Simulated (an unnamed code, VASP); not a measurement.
## TiO2 (Anatase): VASP beside the unnamed code

One calculation is typed for both programs; each brings its own data sets. How far apart do they land? The structure shown is the end of the unnamed-code relaxation below.

Calculated with the unnamed code; plane waves, with VASP 6.6.1 beside it; LDA.

### 1. Set-up

Symmetry: I4_1/amd, No. 141, tetragonal system. The conventional cell has a = 3.590 Å, b = 3.590 Å, c = 10.122 Å, α = 90.00°, β = 90.00°, γ = 90.00°. Nearest to O lie 3 Ti at 1.87 to 2.02 Å. Nearest to Ti lie 6 O at 1.87 to 2.02 Å. Farther neighbours and most contacts between anions are not listed.

### 2. The unnamed code: relaxation, LDA

The unnamed code runs on its PAW soft_1 files.

This run makes the geometry at which the two programs are then compared.

Input file input.yaml:

```yaml
crystal:
  lattice:
    - [-1.7951326131, 1.7951326131, 4.9748363779]
    - [1.7951326131, -1.7951326131, 4.9748363779]
    - [1.7951326131, 1.7951326131, -4.9748363779]
  atoms:
    - { symbol: O, position: [0.2013788867, 0.2013788867, 0.0] }
    - { symbol: O, position: [0.9513788867, 0.4513788867, 0.5] }
    - { symbol: O, position: [0.5486211133, 0.0486211133, 0.5] }
    - { symbol: O, position: [0.7986211133, 0.7986211133, 0.0] }
    - { symbol: Ti, position: [0.0, 0.0, 0.0] }
    - { symbol: Ti, position: [0.75, 0.25, 0.5] }
  conventional_axes: [[0, 1, 1], [1, 0, 1], [1, 1, 0]]
kpoints:
  mp_grid: { grid: [12, 12, 12] }
hamiltonian:
  xc: lda
  pseudopotentials: { kind: paw, paw: { folder: soft_1 }, xc_functional: pbe }
scf:
  occupations: { method: fixed }
output:
  forces: true
  stress: true
  eigenvalues: true
relax:
  adjacent_minimum: "off"
  f_tol: 0.001
  max_steps: 60
  cell: { stress_tol: 0.01, fix: [a, b, gamma] }
```

Started as:

```
dft run input.yaml --threads 8 --pin off --max-ram 20480MiB --backend cpu --events-out ev --progress --plain --runs-dir out
```

Numbers of over 12 decimals in the logs are rounded to 6 here.

The log of the run:

```text
basis.fft_grid_basis auto: the FFT boxes are laid along the combinations [[1, 0, 1], [0, 1, 1], [0, 0, 1]] of the cell's own vectors, 3.590, 3.590 and 5.585 Å long. The dense box has 24×24×40 points. Along the cell's own vectors, as sized, it would have 40×40×40, 2.78 times as many. Of the 16 symmetry operations that the crystal satisfies within crystal.symmetry.tolerance (time reversal apart; of a slab, those that k [...]
Engine: dft, x86_64-unknown-linux-gnu
Pseudopotentials: kind: paw
Pseudopotential: O, paw, valence charge 6, recommended cutoff 420 eV (normal), soft_1/O.paw
Pseudopotential: Ti, paw, valence charge 12, recommended cutoff 420 eV (normal), soft_1/Ti.paw
Functional definition: SPW92
  exchange = slater_x
  correlation = pw_c
Crystal: 6 atoms, lattice volume = 64.126 Å³
Basis set: ecut = 420 eV, 1265 PW (Γ), FFT grids on a1+a3, a2+a3, a3
Bands: 30, of which v1, the nominal top of the filled ones, is band 24 counted from 1 (23 counted from 0)
Symmetry: 16 space group operations
Space group: I41/amd (ITA 141), of the structure as read, at distance tolerance 4.0e-5 Å
k-points: 163 of 1728
Non-local potential: O, projectors of the file, l = 0: 2, l = 1: 2, l = 2: 1
Non-local potential: Ti, projectors of the file, l = 0: 3, l = 1: 2, l = 2: 3, l = 3: 1
PAW form: soft (Blöchl's): semilocal exchange-correlation on the pseudo side does not see the compensation charge
PAW frozen core: O, regenerated for the run's functional, and the local potential with it (the file was generated under x = pbe(κ = 0.804, μ = 0.219515), c = pbe(β = 0.066725))
PAW frozen core: Ti, regenerated for the run's functional, and the local potential with it (the file was generated under x = pbe(κ = 0.804, μ = 0.219515), c = pbe(β = 0.066725))
PAW one-centre angular grid: O, 110 points (default); XC on 64 Gauss nodes
PAW one-centre angular grid: Ti, 590 points (default); XC on 64 Gauss nodes
Initial density: superposition of atomic densities (chi_scale 0.1, normalization cell, long waves kept (reshape's long-wave potential 0.00 eV rms))
Initial wavefunctions: pseudopotential atomic-orbital guess
Functional: x = slater, c = lda
SCF iter   1: F=—  HF=-7131.047486 eV  |F-HF|=—  |Δ(HF+E_count)|=         —  Δρ=6.48e-2  dr2=2.86e0  ethr=3.10e-3  ⟨swp⟩=3.9  Hψ=15940  notcnv=0  defer=321
preconditioner: auto → Resta (q_TF=auto, 2.600 Å⁻¹)  ε∞=7.5  [insulator: Δε(μ)=2.657 eV  Ē_g=10.319 eV  n_scr=24 (ndim 8)  ℏωp=26.2 eV  f_vac=0.000  ε∞_Penn≈7.5]
SCF iter   2: F=—  HF=-7130.568051 eV  |F-HF|=—  |Δ(HF+E_count)|=   4.79e-1  Δρ=3.63e-2  dr2=9.11e-1  ethr=3.10e-3  ⟨swp⟩=2.0  Hψ=8816  notcnv=0  defer=373
SCF iter   3: F=—  HF=-7130.382865 eV  |F-HF|=—  |Δ(HF+E_count)|=   1.85e-1  Δρ=2.18e-2  dr2=3.87e-1  ethr=1.90e-3  ⟨swp⟩=2.0  Hψ=7198  notcnv=0  defer=329
SCF iter   4: F=—  HF=-7130.280204 eV  |F-HF|=—  |Δ(HF+E_count)|=   1.03e-1  Δρ=5.16e-3  dr2=2.02e-2  ethr=8.06e-4  ⟨swp⟩=2.2  Hψ=8267  notcnv=0  defer=383
SCF iter   5: F=—  HF=-7130.280380 eV  |F-HF|=—  |Δ(HF+E_count)|=   1.77e-4  Δρ=1.63e-3  dr2=1.67e-3  ethr=4.21e-5  ⟨swp⟩=2.1  Hψ=6647  notcnv=0  defer=652
SCF iter   6: F=—  HF=-7130.280865 eV  |F-HF|=—  |Δ(HF+E_count)|=   4.85e-4  Δρ=2.53e-4  dr2=2.18e-5  ethr=3.48e-6  ⟨swp⟩=2.0  Hψ=6822  notcnv=0  defer=652
SCF iter   7: F=—  HF=-7130.280878 eV  |F-HF|=—  |Δ(HF+E_count)|=   1.31e-5  Δρ=2.65e-5  dr2=3.23e-7  ethr=4.54e-8  ⟨swp⟩=2.0  Hψ=7227  notcnv=0  defer=280
SCF iter   8: F=-7130.280879 eV  HF=-7130.280879 eV  |F-HF|=3.88e-9  |Δ(HF+E_count)|=   1.58e-7  Δρ=5.14e-6  dr2=1.83e-8  ethr=2.08e-10  ⟨swp⟩=9.3  Hψ=21874  notcnv=0
SCF 1 converged in 8 iterations: F = -7130.280879 eV  dr2 = 1.83e-8
  greatest PAW one-centre occupation: 0.998 electrons in one spin orbital (limit 2), on the Ti atom at site 5 (counted from 0), in its partial waves of l = 0
relax step   1: F+E_penalty+E_count = -7130.28087864 eV  Δ(F+E_penalty+E_count) = +0.000e0 eV  max|allowed force component| = 8.145e-2 eV/Å  Δτ_max = 0.0000 Å  P = +11.329 GPa  Ω = 64.126 Å³  fix = [a, b, gamma]  reactions: a +15.262, b +15.262 GPa  (8 SCF iters, dr2 threshold 1.00e-7 eV, accepted)
[...]
relax step   8: F+E_penalty+E_count = -7130.29646814 eV  Δ(F+E_penalty+E_count) = -2.306e-4 eV  max|allowed force component| = 1.931e-4 eV/Å  Δτ_max = 0.0000 Å  P = +7.502 GPa  Ω = 65.234 Å³  fix = [a, b, gamma]  reactions: a +11.247, b +11.247 GPa  stress off target by 1.17e-2 GPa on what of the cell is left free  SCF on the basis re-selected at this cell (its energy is not comparable with the rows above)  (8 SCF iters)
[...]
relax step   9: F+E_penalty+E_count = -7130.29645869 eV  Δ(F+E_penalty+E_count) = +9.444e-6 eV  max|allowed force component| = 1.547e-6 eV/Å  Δτ_max = 0.0000 Å  P = +7.493 GPa  Ω = 65.236 Å³  energy of the carried Pulay correction = -9.528e-6 eV  fix = [a, b, gamma]  reactions: a +11.240, b +11.240 GPa  (5 SCF iters, dr2 threshold 3.40e-10 eV, accepted)
[...]
relax step  10: F+E_penalty+E_count = -7130.29647711 eV  Δ(F+E_penalty+E_count) = -1.841e-5 eV  max|allowed force component| = 3.759e-6 eV/Å  Δτ_max = 0.0000 Å  P = +7.493 GPa  Ω = 65.236 Å³  fix = [a, b, gamma]  reactions: a +11.240, b +11.240 GPa  stress off target by 3.91e-4 GPa on what of the cell is left free  SCF on the basis re-selected at this cell (its energy is not comparable with the rows above)  (4 SCF iters)
basis re-selected at this cell: Δ(F+E_penalty+E_count) = -1.841e-5 eV, ΔP = +0.000 GPa vs the last step (what re-selecting the basis moved, of the pressure what is left beyond the Pulay correction that the steps carried, after the strain that the cell walked since its last selection, with what the two solves' SCF thresholds leave and, on support functions, any second-order correction that the steps lacked; it is no m [...]
SCF converged after 4 iterations
Free energy (F): -7130.296477 eV
Harris-Foulkes:  -7130.296477 eV  (|F-HF|=1.82e-12)
Internal energy: -7130.296477 eV  (E = F + TS)
E sigma→0 (E₀):  -7130.296477 eV
Fermi energy:    7.423268 eV
--- Per-component energies (eV) ---
  E_band       = -436.776205
  E_kinetic    = 1236.230920
  E_local      = -3633.199136  (includes V_loc(G=0)·N_el)
  E_nonlocal   = 342.076332
  E_hartree    = 1398.271993
  E_xc         = -514.615414
  E_vxc        = -655.774766  (∫ρ·V_xc dr)
  E_paw        = -2591.941150  (= ΣΔE_a)
  E_vpaw       = -522.656650  (= ΣTr[D̂ρ^β])
  E_aug_tail   = 0.003039  (compensation charges beyond the density's cutoff)
  E_ewald      = -3368.162648
  E_core_change = 1.039587  (= ΣΔE_core)
  E_smearing   = -0.000000  (= −TS)
  E_closure    = -0.000000  (closes the sum)
  Σ components = -7130.296477   (vs F -7130.296477, Δ=0.00e0)
--- Forces (eV/Å), atoms counted from 1 ---
  atom   1  O     -0.00000000     0.00000000     0.00000376
  atom   2  O     -0.00000000    -0.00000000     0.00000376
  atom   3  O     -0.00000000     0.00000000    -0.00000376
  atom   4  O     -0.00000000    -0.00000000    -0.00000376
  atom   5  Ti     0.00000000     0.00000000     0.00000000
  atom   6  Ti     0.00000000     0.00000000     0.00000000
  max |Σ_I F_I| component: 2.07e-18 eV/Å
--- Stress (GPa, compression-positive) ---
       11.239574       0.000000       0.000000
        0.000000      11.239574       0.000000
       -0.000000       0.000000       0.000391
  P = ⅓ Tr σ = 7.4932 GPa (74.932 kbar)
--- Band table (eV; the first three rows and the last of 163) ---
  k-point 0: bands = [... 20 lower, 6.5141, 6.5141, 7.0571, 7.0571, 9.9716, 10.5327, 12.4774, 12.4774, ... 2 higher]
  k-point 1: bands = [... 20 lower, 6.4123, 6.5763, 6.6921, 7.1584, 10.3127, 10.6121, 12.1186, 12.1681, ... 2 higher]
  k-point 2: bands = [... 20 lower, 6.1062, 6.1894, 6.7734, 7.3650, 10.6821, 11.0145, 11.4555, 11.7623, ... 2 higher]
  k-point 162: bands = [... 20 lower, 6.2447, 6.2447, 7.3310, 7.3310, 10.2436, 10.2436, 12.0648, 12.0648, ... 2 higher]
--- Relaxed structure (7 steps of the walk, 7 accepted, 3 SCFs on fresh bases) ---
  F+E_penalty+E_count = -7130.29647711 eV   max|allowed force component| = 3.759e-6 eV/Å   (the final SCF, on the basis selected at the relaxed cell)
  cell:  # Å, volume = 65.2362 Å³
    - [-1.7951326131, 1.7951326131, 5.060994]
    - [1.7951326131, -1.7951326131, 5.060994]
    - [1.7951326131, 1.7951326131, -5.060994]
  atoms:
    - { symbol: O, position: [0.199310, 0.199310, 0] }
    - { symbol: O, position: [0.949310, 0.449310, 0.500000] }
    - { symbol: O, position: [0.550690, 0.050690, 0.5] }
    - { symbol: O, position: [0.800690, 0.800690, 0] }
    - { symbol: Ti, position: [0, 0, 0] }
    - { symbol: Ti, position: [0.750000, 0.250000, 0.500000] }
```

The job ended after 15 s (8 threads of Intel Xeon 6975P-C (Granite Rapids), shared host; peak memory 0.66 GiB).

In the SCF lines HF is the Harris–Foulkes energy and dr2 the Hartree energy of the density residual, in eV; the loop may stop once dr2 is under the threshold and the program's other checks hold. Hψ counts applications of the Hamiltonian.

### 3. VASP: single point, LDA

The same cell, functional (in two slightly different forms) and mesh now go to VASP, with its own data sets.

Lines of VASP's logs that name or quote its potential files are left out.

Input file INCAR:

```
SYSTEM = TiO2
PREC = Accurate
ENCUT = 600
EDIFF = 1E-06
NELM = 120
ISMEAR = 0
SIGMA = 0.01
LREAL = .FALSE.
ALGO = Normal
GGA = PW92
NBANDS = 30
LASPH = .TRUE.
LORBIT = 11
LWAVE = .FALSE.
LCHARG = .FALSE.
ISIF = 2
GGA_COMPAT = .FALSE.
EFERMI = MIDGAP
KPAR = 2
```

Input file POSCAR:

```
TiO2
1.0
   -1.7951326131      1.7951326131      5.0609942750
    1.7951326131     -1.7951326131      5.0609942750
    1.7951326131      1.7951326131     -5.0609942750
O Ti
4 2
Direct
    0.1993102353      0.1993102353      0.0000000000
    0.9493102353      0.4493102353      0.5000000000
    0.5506897647      0.0506897647      0.5000000000
    0.8006897647      0.8006897647      0.0000000000
    0.0000000000      0.0000000000      0.0000000000
    0.7500000000      0.2500000000      0.5000000000
```

Input file KPOINTS:

```
Automatic mesh
0
Gamma
12 12 12
0 0 0
```

Potentials, in the order of the species: O and Ti_sv (LDA family, release 64).

Started as:

```
mpirun -np 2 vasp_std
```

The log of the run:

```text
[banner, memory and clock lines left out]
running    2 mpi-ranks, on    1 nodes
 distrk:  each k-point on    1 cores,    2 groups
 distr:  one band on    1 cores,    1 groups

 POSCAR found type information on POSCAR O Ti
 POSCAR found :  2 types and       6 ions
|                                                                             |
|               ----> ADVICE to this user running VASP <----                  |
|                                                                             |
|     You enforced a specific xc type in the INCAR file but a different       |
|     [... a line on the potential file left out ...]
|     I HOPE YOU KNOW WHAT YOU ARE DOING!                                     |
|                                                                             |

 LDA part: xc-table for (Slater(with rela. corr.)+PW92), standard interpolation
 POSCAR, INCAR and KPOINTS ok, starting setup
 FFT: planning ... GRIDC
 FFT: planning ... GRID_SOFT
 FFT: planning ... GRID
 WAVECAR not read
 entering main loop
       N       E                     dE             d eps       ncg     rms          rms(c)
DAV:   1     0.709745919226E+03    0.70975E+03   -0.26924E+04  9780   0.206E+03
DAV:   2     0.456795765898E+02   -0.66407E+03   -0.63119E+03 10502   0.582E+02
DAV:   3    -0.697103642395E+02   -0.11539E+03   -0.11264E+03 14330   0.214E+02
DAV:   4    -0.749877681214E+02   -0.52774E+01   -0.52697E+01 14132   0.472E+01
DAV:   5    -0.751952008244E+02   -0.20743E+00   -0.20736E+00 13484   0.764E+00    0.343E+01
DAV:   6    -0.590566226131E+02    0.16139E+02   -0.10078E+02 13298   0.997E+01    0.119E+01
DAV:   7    -0.588295477171E+02    0.22707E+00   -0.14983E+01 13388   0.321E+01    0.935E+00
DAV:   8    -0.587932737873E+02    0.36274E-01   -0.28012E+00 12308   0.177E+01    0.365E+00
DAV:   9    -0.586544468714E+02    0.13883E+00   -0.86661E-01 12720   0.927E+00    0.946E-01
DAV:  10    -0.586625525457E+02   -0.81057E-02   -0.10274E-01 11518   0.250E+00    0.554E-01
DAV:  11    -0.586569631003E+02    0.55894E-02   -0.30748E-02 11344   0.115E+00    0.896E-02
DAV:  12    -0.586571370202E+02   -0.17392E-03   -0.24131E-03 11886   0.545E-01    0.145E-01
DAV:  13    -0.586569995093E+02    0.13751E-03   -0.39006E-04 12746   0.223E-01    0.345E-02
DAV:  14    -0.586569948906E+02    0.46187E-05   -0.77812E-05 13876   0.854E-02    0.120E-02
DAV:  15    -0.586569948341E+02    0.56408E-07   -0.12577E-05 13446   0.338E-02    0.578E-03
DAV:  16    -0.586569948276E+02    0.65793E-08   -0.58286E-07  6696   0.903E-03
   1 F= -.58656995E+02 E0= -.58656995E+02  d E =0.000000E+00
```

OUTCAR, selected parts (step 3):

```text
ion  position               nearest neighbor table
   1  0.199  0.199  0.000-   6 1.87   6 1.87   5 2.02
   2  0.949  0.449  0.500-   5 1.87   5 1.87   6 2.02
   3  0.551  0.051  0.500-   5 1.87   5 1.87   6 2.02
   4  0.801  0.801  0.000-   6 1.87   6 1.87   5 2.02
   5  0.000  0.000  0.000-   3 1.87   2 1.87   3 1.87   2 1.87   1 2.02   4 2.02
   6  0.750  0.250  0.500-   4 1.87   1 1.87   4 1.87   1 1.87   2 2.02   3 2.02

  LATTYP: Found a body centered tetragonal cell.
 ALAT       =     3.5902652262
 C/A-ratio  =     2.8192871312

 Subroutine GETGRP returns: Found 16 space group operations
 (whereof  8 operations were pure point group operations)

The static configuration has the point symmetry D_2d.
 The point group associated with its full space group is D_4h.

 Found    163 irreducible k-points:

   k-points           NKPTS =    163   k-points in BZ     NKDIM =    163   number of bands    NBANDS=     30

   dimension x,y,z NGX =    48 NGY =   48 NGZ =   48
   dimension x,y,z NGXF=    96 NGYF=   96 NGZF=   96

   ENCUT  =  600.0 eV  44.10 Ry    6.64 a.u.  11.31 11.31 11.31*2*pi/ulx,y,z

   NELECT =      48.0000    total number of electrons

 k-points in reciprocal lattice and weights: Automatic mesh
   0.00000000  0.00000000  0.00000000       0.001
   0.08333333  0.00000000 -0.00000000       0.005
   0.16666667  0.00000000 -0.00000000       0.005
   0.25000000  0.00000000  0.00000000       0.005
   0.33333333  0.00000000 -0.00000000       0.005
   0.41666667  0.00000000 -0.00000000       0.005
   0.50000000  0.00000000  0.00000000       0.002
   0.08333333  0.08333333  0.00000000       0.005
   0.16666667  0.08333333 -0.00000000       0.009
[...]
-0.41666667 -0.41666667  0.41666667       0.001
   0.50000000  0.50000000  0.50000000       0.001

 average (electrostatic) potential at core
       1 -71.0554       2 -71.0554       3 -71.0554       4 -71.0554       5 -76.4541
       6 -76.4541

 E-fermi :   4.7169

 k-point     1 :       0.0000    0.0000    0.0000
  band No.  band energies     occupation
    ...
     20       2.5188      2.00000
     21       2.5447      2.00000
     22       2.5447      2.00000
     23       3.0879      2.00000
     24       3.0879      2.00000
     25       5.9778      0.00000
     26       6.5404      0.00000
     27       8.4868      0.00000
     28       8.4868      0.00000
     29       8.5242      0.00000
    ...

 k-point     2 :       0.0833    0.0000   -0.0000
  band No.  band energies     occupation
    ...
     20       2.4054      2.00000
     21       2.5390      2.00000
     22       2.5555      2.00000
     23       2.9435      2.00000
     24       3.1026      2.00000
     25       6.1634      0.00000
     26       6.5864      0.00000
     27       8.1838      0.00000
     28       8.2748      0.00000
     29       8.4500      0.00000
    ...

 k-point     3 :       0.1667    0.0000   -0.0000
  band No.  band energies     occupation
    ...
     20       2.0217      2.00000
     21       2.4609      2.00000
     22       2.6154      2.00000
     23       2.6758      2.00000
     24       3.1542      2.00000
     25       6.5834      0.00000
     26       6.7365      0.00000
     27       7.6824      0.00000
     28       7.8480      0.00000
     29       8.3803      0.00000
    ...

  Total        4.9451835      4.9451835      0.2260137      0.0000000      0.0000000      0.0000000
  in kB      121.4518350    121.4518350      5.5508098      0.0000000      0.0000000      0.0000000
  external PRESSURE =      82.8181599 kB  Pullay stress =       0.0000000 kB

  energy-cutoff  :      600.00
  volume of cell :       65.24
      direct lattice vectors                 reciprocal lattice vectors
    -1.795132613  1.795132613  5.060994275     0.000000000  0.278530954  0.098794816
     1.795132613 -1.795132613  5.060994275     0.278530954  0.000000000  0.098794816
     1.795132613  1.795132613 -5.060994275     0.278530954  0.278530954  0.000000000

 POSITION                                       TOTAL-FORCE (eV/Angst)
 -----------------------------------------------------------------------------------
      0.00000      0.00000      2.01742        -0.000000      0.000000      0.000586
     -0.00000      1.79513      4.54791         0.000000     -0.000000      0.000586
      0.00000      1.79513      0.51308         0.000000     -0.000000     -0.000586
      0.00000      0.00000      8.10457        -0.000000      0.000000     -0.000586
      0.00000      0.00000      0.00000        -0.000000     -0.000000      0.000000
     -0.00000      1.79513      2.53050        -0.000000     -0.000000      0.000000
 -----------------------------------------------------------------------------------
    total drift:                               -0.000000     -0.000000      0.000000

  FREE ENERGIE OF THE ION-ELECTRON SYSTEM (eV)
  ---------------------------------------------------
  free  energy   TOTEN  =       -58.6569948276 eV

  energy  without entropy=      -58.6569948276  energy(sigma->0) =      -58.65699483

 total charge
# of ion       s       p       d       tot
------------------------------------------
    1        1.562   3.521   0.000   5.084
    2        1.562   3.521   0.000   5.084
    3        1.562   3.521   0.000   5.084
    4        1.562   3.521   0.000   5.084
    5        2.249   6.338   1.882  10.470
    6        2.249   6.338   1.882  10.470
--------------------------------------------------
tot         10.748  26.763   3.765  41.275

[... 3 further parts left out ...]
```

The run ends at a pressure of 8.28 GPa, with forces up to 5.9e-4 eV/Å.

### 4. Differences

Known differences besides the potentials themselves: fixed occupations in the unnamed code, narrow Gaussian smearing in VASP; the cutoff is 420 eV in the unnamed code and 600 eV in VASP; VASP's log shows a relativistic correction to its local exchange, the unnamed code's none; the unnamed code's pressure holds a Pulay correction, VASP's none. Total energies have different zeros and are not compared.

Compared:

| quantity | unnamed code | VASP | difference |
| --- | --- | --- | --- |
| pressure (GPa) | 7.49 | 8.28 | -0.79 |
| gap on the k mesh (eV) | 2.548 | 2.522 | +0.026 |

A gap on the mesh is an upper bound, since the band edges may lie between its points.

### 5. Results

```yaml
difference_in_gap_on_the_k_mesh_single_point_lda: 0.026 eV
difference_in_pressure_single_point_lda: -0.79 GPa
```

What this shows: The difference in pressure is -0.79 GPa (single point, LDA), within the 1 GPa picked in this series as the mark of a large difference. Such differences can come from data sets, numerical settings and the points named under the comparisons, not from the functional's error against experiment.

[Lines on the potential files, build, host, timing and source positions are cut from VASP's logs without a mark.]

[Logs are printed without paths, hosts, clocks, repeated set-up lines and the standing remarks that a program may print on its own settings, such as how far it seeks lower states.]

[Hosts, paths, dates, database ids (printed as entryN), source tags and the programs' standing remarks are cut or masked in the printed files.]

[VASP runs that did not converge can be left out without a line of their own.]
